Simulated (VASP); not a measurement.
# LuBrO (P4/nmm) in VASP: single point with PBEsol

Aim: the single point of LuBrO with PBEsol.

All numbers are computed with VASP 6.6.1; they aren't measurements. Logs are shortened: lines on timing, memory, paths and dates and some standing lists are left out, and cuts for length are marked.

### Step 1. The cell of the first run

The structure is tetragonal, space group P4/nmm (No. 129). Conventional cell: a = 3.765 Å, b = 3.765 Å, c = 8.354 Å, α = 90.00°, β = 90.00°, γ = 90.00°. Within 2.9 Å of Lu (site symmetry 4mm) lie 4 O at 2.18 Å. Br (site symmetry 4mm) has 5 Lu at 3.12 to 3.85 Å and 4 O at 3.33 Å and 8 Br at 3.76 to 3.91 Å within 4.1 Å. Within 2.9 Å of O (site symmetry -4m2) lie 4 Lu at 2.18 Å and 4 O at 2.66 Å.

### Step 2. Single point, PBEsol

The input, INCAR:

```
PREC = Accurate ; ENCUT = 600
EDIFF = 1E-6 ; ISMEAR = -1
SIGMA = 0.1 ; LREAL = False
LASPH = True ; NELM = 120
ALGO = Normal ; ISIF = 2
LWAVE = False ; LCHARG = True
GGA = PS ; LELF = True
LVHAR = True ; NBANDS = 47
GGA_COMPAT = False
```

The input, KPOINTS:

```
Automatic mesh
0
Gamma
  5 5 2
```

The input, POSCAR:

```
LuBrO
1.0
    3.7646000000      0.0000000000      0.0000000000
    0.0000000000      3.7646000000      0.0000000000
    0.0000000000      0.0000000000      8.3540000000
Lu Br O
2 2 2
Direct
    0.0000000000      0.5000000000      0.3672400000
    0.5000000000      0.0000000000      0.6327600000
    0.5000000000      0.0000000000      0.1718000000
    0.0000000000      0.5000000000      0.8282000000
    0.0000000000      0.0000000000      0.5000000000
    0.5000000000      0.5000000000      0.5000000000
```

Potentials or basis: VASP PAW PBE potentials, release 64 (Lu, Br, O).

The run is started by

```bash
cat potpaw_PBE.64/Lu/POTCAR potpaw_PBE.64/Br/POTCAR potpaw_PBE.64/O/POTCAR > POTCAR
mpirun -np 1 vasp_std > vasp.out
```

OUTCAR:

```text
PREC = Accurate
   ENCUT = 600
   EDIFF = 1E-6
   ISMEAR = -1
   LREAL = False
   LASPH = True
   NELM = 120
   ISIF = 2
   GGA = PS

 ion  position               nearest neighbor table
   1  0.000  0.500  0.367-   5 2.18   6 2.18   5 2.18   6 2.18   3 3.12   3 3.12   3 3.12   3 3.12
                             2 3.47   2 3.47   2 3.47   2 3.47
   2  0.500  0.000  0.633-   5 2.18   6 2.18   6 2.18   5 2.18   4 3.12   4 3.12   4 3.12   4 3.12
                             1 3.47   1 3.47   1 3.47   1 3.47
   3  0.500  0.000  0.172-   1 3.12   1 3.12   1 3.12   1 3.12
   4  0.000  0.500  0.828-   2 3.12   2 3.12   2 3.12   2 3.12
   5  0.000  0.000  0.500-   1 2.18   2 2.18   1 2.18   2 2.18
   6  0.500  0.500  0.500-   1 2.18   2 2.18   2 2.18   1 2.18

  LATTYP: Found a simple tetragonal cell.
 ALAT       =     3.7646000000
 C/A-ratio  =     2.2190936620

  Lattice vectors:

 A1 = (   3.7646000000,   0.0000000000,   0.0000000000)
 A2 = (   0.0000000000,   3.7646000000,   0.0000000000)
 A3 = (   0.0000000000,   0.0000000000,   8.3540000000)

Analysis of symmetry for initial positions (statically):
=====================================================================
 Subroutine PRICEL returns:
 Original cell was already a primitive cell.

 Routine SETGRP: Setting up the symmetry group for a
 simple tetragonal supercell.

 Subroutine GETGRP returns: Found 16 space group operations
 (whereof  8 operations were pure point group operations)
 out of a pool of 16 trial point group operations.

The static configuration has the point symmetry D_2d.
 The point group associated with its full space group is D_4h.

Analysis of symmetry for dynamics (positions and initial velocities):
=====================================================================
 Subroutine PRICEL returns:
 Original cell was already a primitive cell.

 Routine SETGRP: Setting up the symmetry group for a
 simple tetragonal supercell.

 Subroutine GETGRP returns: Found 16 space group operations
 (whereof  8 operations were pure point group operations)
 out of a pool of 16 trial point group operations.

The dynamic configuration has the point symmetry D_2d.
 The point group associated with its full space group is D_4h.

 Subroutine INISYM returns: Found 16 space group operations
 (whereof  8 operations are pure point group operations),
 and found     1 'primitive' translations

----------------------------------------------------------------------------------------

                                     Primitive cell

  volume of cell :     118.3947

  direct lattice vectors                    reciprocal lattice vectors
     3.764600000  0.000000000  0.000000000     0.265632471  0.000000000  0.000000000
     0.000000000  3.764600000  0.000000000     0.000000000  0.265632471  0.000000000
     0.000000000  0.000000000  8.354000000     0.000000000  0.000000000  0.119703136

  length of vectors
     3.764600000  3.764600000  8.354000000     0.265632471  0.265632471  0.119703136

  position of ions in fractional coordinates (direct lattice)
     0.000000000  0.500000000  0.367240000
     0.500000000  0.000000000  0.632760000
     0.500000000  0.000000000  0.171800000
     0.000000000  0.500000000  0.828200000
     0.000000000  0.000000000  0.500000000
     0.500000000  0.500000000  0.500000000

  ion indices of the primitive-cell ions
   primitive index   ion index
                 1           1
                 2           2
                 3           3
                 4           4
                 5           5
                 6           6

----------------------------------------------------------------------------------------

 KPOINTS: Automatic mesh

Automatic generation of k-mesh.
 Grid dimensions read from file:
 generate k-points for:    5    5    2

 Generating k-lattice:

  Cartesian coordinates                     Fractional coordinates (reciprocal lattice)
     0.053126494  0.000000000  0.000000000     0.200000000  0.000000000  0.000000000
     0.000000000  0.053126494  0.000000000     0.000000000  0.200000000  0.000000000
     0.000000000  0.000000000  0.059851568     0.000000000  0.000000000  0.500000000

  Length of vectors
     0.053126494  0.053126494  0.059851568

  Shift w.r.t. Gamma in fractional coordinates (k-lattice)
     0.000000000  0.000000000  0.000000000

 Subroutine IBZKPT returns following result:
 ===========================================

 Found     12 irreducible k-points:

 Following reciprocal coordinates:
            Coordinates               Weight
  0.000000  0.000000  0.000000      1.000000
  0.200000  0.000000  0.000000      4.000000
  0.400000  0.000000  0.000000      4.000000
  0.200000  0.200000  0.000000      4.000000
  0.400000  0.200000  0.000000      8.000000
  0.400000  0.400000  0.000000      4.000000
  0.000000  0.000000  0.500000      1.000000
  0.200000  0.000000  0.500000      4.000000
  0.400000  0.000000  0.500000      4.000000
  0.200000  0.200000  0.500000      4.000000
  0.400000  0.200000  0.500000      8.000000
  0.400000  0.400000  0.500000      4.000000
   k-points           NKPTS =     12   k-points in BZ     NKDIM =     12   number of bands    NBANDS=     47
   number of dos      NEDOS =    301   number of ions     NIONS =      6
   total plane-waves  NPLWV =  63000
   dimension x,y,z NGX =    30 NGY =   30 NGZ =   70
   dimension x,y,z NGXF=    60 NGYF=   60 NGZF=  140
   ions per type =               2   2   2
   NGX,Y,Z   is equivalent  to a cutoff of  13.25, 13.25, 13.93 a.u.
   NGXF,Y,Z  is equivalent  to a cutoff of  26.50, 26.50, 27.86 a.u.
 SYSTEM =  unknown system
   PREC   = accura    normal or accurate (medium, high low for compatibility)
   ISTART =      0    job   : 0-new  1-cont  2-samecut
   ICHARG =      2    charge: 1-file 2-atom 10-const
   ISPIN  =      1    spin polarized calculation?
   LNONCOLLINEAR =      F non collinear calculations
   LSORBIT =      F    spin-orbit coupling
   LASPH  =      T    aspherical Exc in radial PAW
   ENCUT  =  600.0 eV  44.10 Ry    6.64 a.u.   7.52  7.52 16.69*2*pi/ulx,y,z
   NELM   =    120;   NELMIN=  2; NELMDL= -5     # of ELM steps
   EDIFF  = 0.1E-05   stopping-criterion for ELM
   LREAL  =      F    real-space projection
   EDIFFG = 0.1E-04   stopping-criterion for IOM
   NSW    =      0    number of steps for IOM
   IBRION =     -1    ionic relax: 0-MD 1-quasi-New 2-CG
   NFREE  =      0    steps in history (QN), initial steepest desc. (CG)
   ISIF   =      2    stress and relaxation
   ISYM   =      2    0-nonsym 1-usesym 2-fastsym
   POTIM  = 0.5000    time-step for ionic-motion
   TEBEG  =    0.0;   TEEND  =   0.0 temperature during run
   PSTRESS=    0.0 pullay stress
   NELECT =      76.0000    total number of electrons
   NUPDOWN=      -1.0000    fix difference up-down
   EMIN   =  10.00;   EMAX   =-10.00  energy-range for DOS
   EFERMI =   0.00;   METHOD = LEGACY
   ISMEAR =    -1;   SIGMA  =   0.10  broadening in eV -4-tet -1-fermi 0-gaus
   EFERMI_NEDOS =   21; number of points for ismear=-14 and -15
   IALGO  =     38    algorithm
   IMIX   =      4    mixing-type and parameters
     AMIX     =   0.40;   BMIX     =  1.00
     AMIX_MAG =   1.60;   BMIX_MAG =  1.00
  volume/ion in A,a.u.               =      19.73       133.16
  Fermi-wavevector in a.u.,A,eV,Ry     =   1.412219  2.668707 27.134940  1.994362
  Thomas-Fermi vector in A             =   2.533990
   LORBIT       =      0    0 simple, 1 ext, 2 COOP (PROOUT), +10 PAW based schemes
   GGA     = PS    functional components
   LHFCALC =     F    Hartree Fock is set to
   AEXX    =    0.0000 exact exchange contribution
   IVDW    =     0    specifies the selected vdW correction
   LEPSILON=     F    determine dielectric tensor
   LRPA    =     F    only Hartree local field effects (RPA)
 non-spin polarized calculation
  energy-cutoff  :      600.00
  volume of cell :      118.39
 maximum number of plane-waves:      3986
 NGX is ok and might be reduce to    30
   NGX = 15   NGY = 15   NGZ = 33

 number of electron      76.0000006 magnetization

 Free energy of the ion-electron system (eV)
  ---------------------------------------------------
  ext. energy  EPLUGINS =         0.00000000
  ---------------------------------------------------
  free energy    TOTEN  =       -41.27835917 eV

  energy without entropy =      -41.27835917  energy(sigma->0) =      -41.27835917

 E-fermi :   2.9959     XC(G=0): -10.3057

 val. band max:        0.9501672359   @ k =   0.0000   0.0000   0.0000
 cond. band min:       4.9835349400   @ k =   0.0000   0.0000   0.0000
 fundamental gap:      4.0333677041
 Fermi energy:         2.9958761484

 k-point     1 :       0.0000    0.0000    0.0000
  band No.  band energies     occupation
      1     -52.9288      2.00000
      2     -52.9035      2.00000
      3     -24.1156      2.00000
      4     -23.6817      2.00000
      5     -23.6817      2.00000
      6     -23.6615      2.00000
[... 39 lines left out ...]
     46       9.1507      0.00000
     47       9.6147      0.00000

 k-point     2 :       0.2000    0.0000    0.0000
  band No.  band energies     occupation
      1     -52.9250      2.00000
      2     -52.9045      2.00000
      3     -24.1121      2.00000
      4     -23.8263      2.00000
      5     -23.6613      2.00000
      6     -23.6273      2.00000
[... 39 lines left out ...]
     46       8.4716      0.00000
     47       9.2081      0.00000

 k-point     3 :       0.4000    0.0000    0.0000
  band No.  band energies     occupation
      1     -52.9164      2.00000
      2     -52.9086      2.00000
      3     -24.1064      2.00000
      4     -24.0210      2.00000
      5     -23.6371      2.00000
      6     -23.6327      2.00000
[... 439 lines left out ...]
     46       8.5398      0.00000
     47       8.5525      0.00000

 k-point    12 :       0.4000    0.4000    0.5000
  band No.  band energies     occupation
      1     -52.9100      2.00000
      2     -52.9076      2.00000
      3     -24.1168      2.00000
      4     -24.0809      2.00000
      5     -23.7801      2.00000
      6     -23.7530      2.00000
[... 39 lines left out ...]
     46       8.1220      0.00000
     47       9.0854      0.00000

------------------------ aborting loop because EDIFF is reached ----------------------------------------

  FORCE on cell =-STRESS in cart. coord.  units (eV):
  Direction    XX          YY          ZZ          XY          YZ          ZX
  --------------------------------------------------------------------------------------
  -------------------------------------------------------------------------------------
  Total       -1.2902244     -1.2902244     -0.5736058      0.0000000      0.0000000      0.0000000
  in kB      -17.4599784    -17.4599784     -7.7623274      0.0000000      0.0000000      0.0000000
  external PRESSURE =     -14.2274280 kB  Pullay stress =       0.0000000 kB

 VOLUME and BASIS-vectors are now :
 -----------------------------------------------------------------------------
  energy-cutoff  :      600.00
  volume of cell :      118.39
      direct lattice vectors                 reciprocal lattice vectors
     3.764600000  0.000000000  0.000000000     0.265632471  0.000000000  0.000000000
     0.000000000  3.764600000  0.000000000     0.000000000  0.265632471  0.000000000
     0.000000000  0.000000000  8.354000000     0.000000000  0.000000000  0.119703136

 POSITION                                       TOTAL-FORCE (eV/Angst)
 -----------------------------------------------------------------------------------
      0.00000      1.88230      3.06792         0.000000      0.000000      0.132640
      1.88230      0.00000      5.28608        -0.000000      0.000000     -0.132640
      1.88230      0.00000      1.43522        -0.000000     -0.000000      0.069356
      0.00000      1.88230      6.91878         0.000000      0.000000     -0.069356
      0.00000      0.00000      4.17700         0.000000      0.000000      0.000000
      1.88230      1.88230      4.17700         0.000000     -0.000000      0.000000
 -----------------------------------------------------------------------------------
    total drift:                                0.000000      0.000000     -0.000000

  FREE ENERGIE OF THE ION-ELECTRON SYSTEM (eV)
  ---------------------------------------------------
  free  energy   TOTEN  =       -41.2783591708 eV

  energy  without entropy=      -41.2783591699  energy(sigma->0) =      -41.27835917
```

Run time: 3.9 min. Hardware: 1 thread of Intel Xeon 8259CL, shared host; peak memory 0.29 GiB.

Results:

- Free energy: -41.2784 eV
- Pressure: -1.4 GPa
- Largest force: 0.133 eV/Å
- Band gap on the k mesh: 4.03 eV

Forces in eV/Å, atoms in the order of the input:
```
Lu   0.000  0.000  0.133
Lu   0.000  0.000 -0.133
Br   0.000  0.000  0.069
Br   0.000  0.000 -0.069
O    0.000  0.000  0.000
O    0.000  0.000  0.000
```

Stress tensor (GPa, compression positive):
```
-1.75  0.00  0.00
 0.00 -1.75  0.00
 0.00  0.00 -0.78
```

Levels at points of the mesh, in eV from the valence-band top:
```tsv
k point	band 35	band 36	band 37	band 38	band 39	band 40	band 41	band 42
(0.00, 0.00, 0.00)	-0.86	-0.10	-0.10	0.00	4.03	4.07	5.33	5.55
(0.00, 0.00, 0.50)	-0.55	-0.55	-0.27	-0.27	4.21	4.58	5.48	5.55
```

Caveat: the PAW data sets were made with another functional, which shifts forces and pressure a little; spin-orbit coupling is left out, which moves the levels of the heavy elements. A k mesh can miss the band edges.
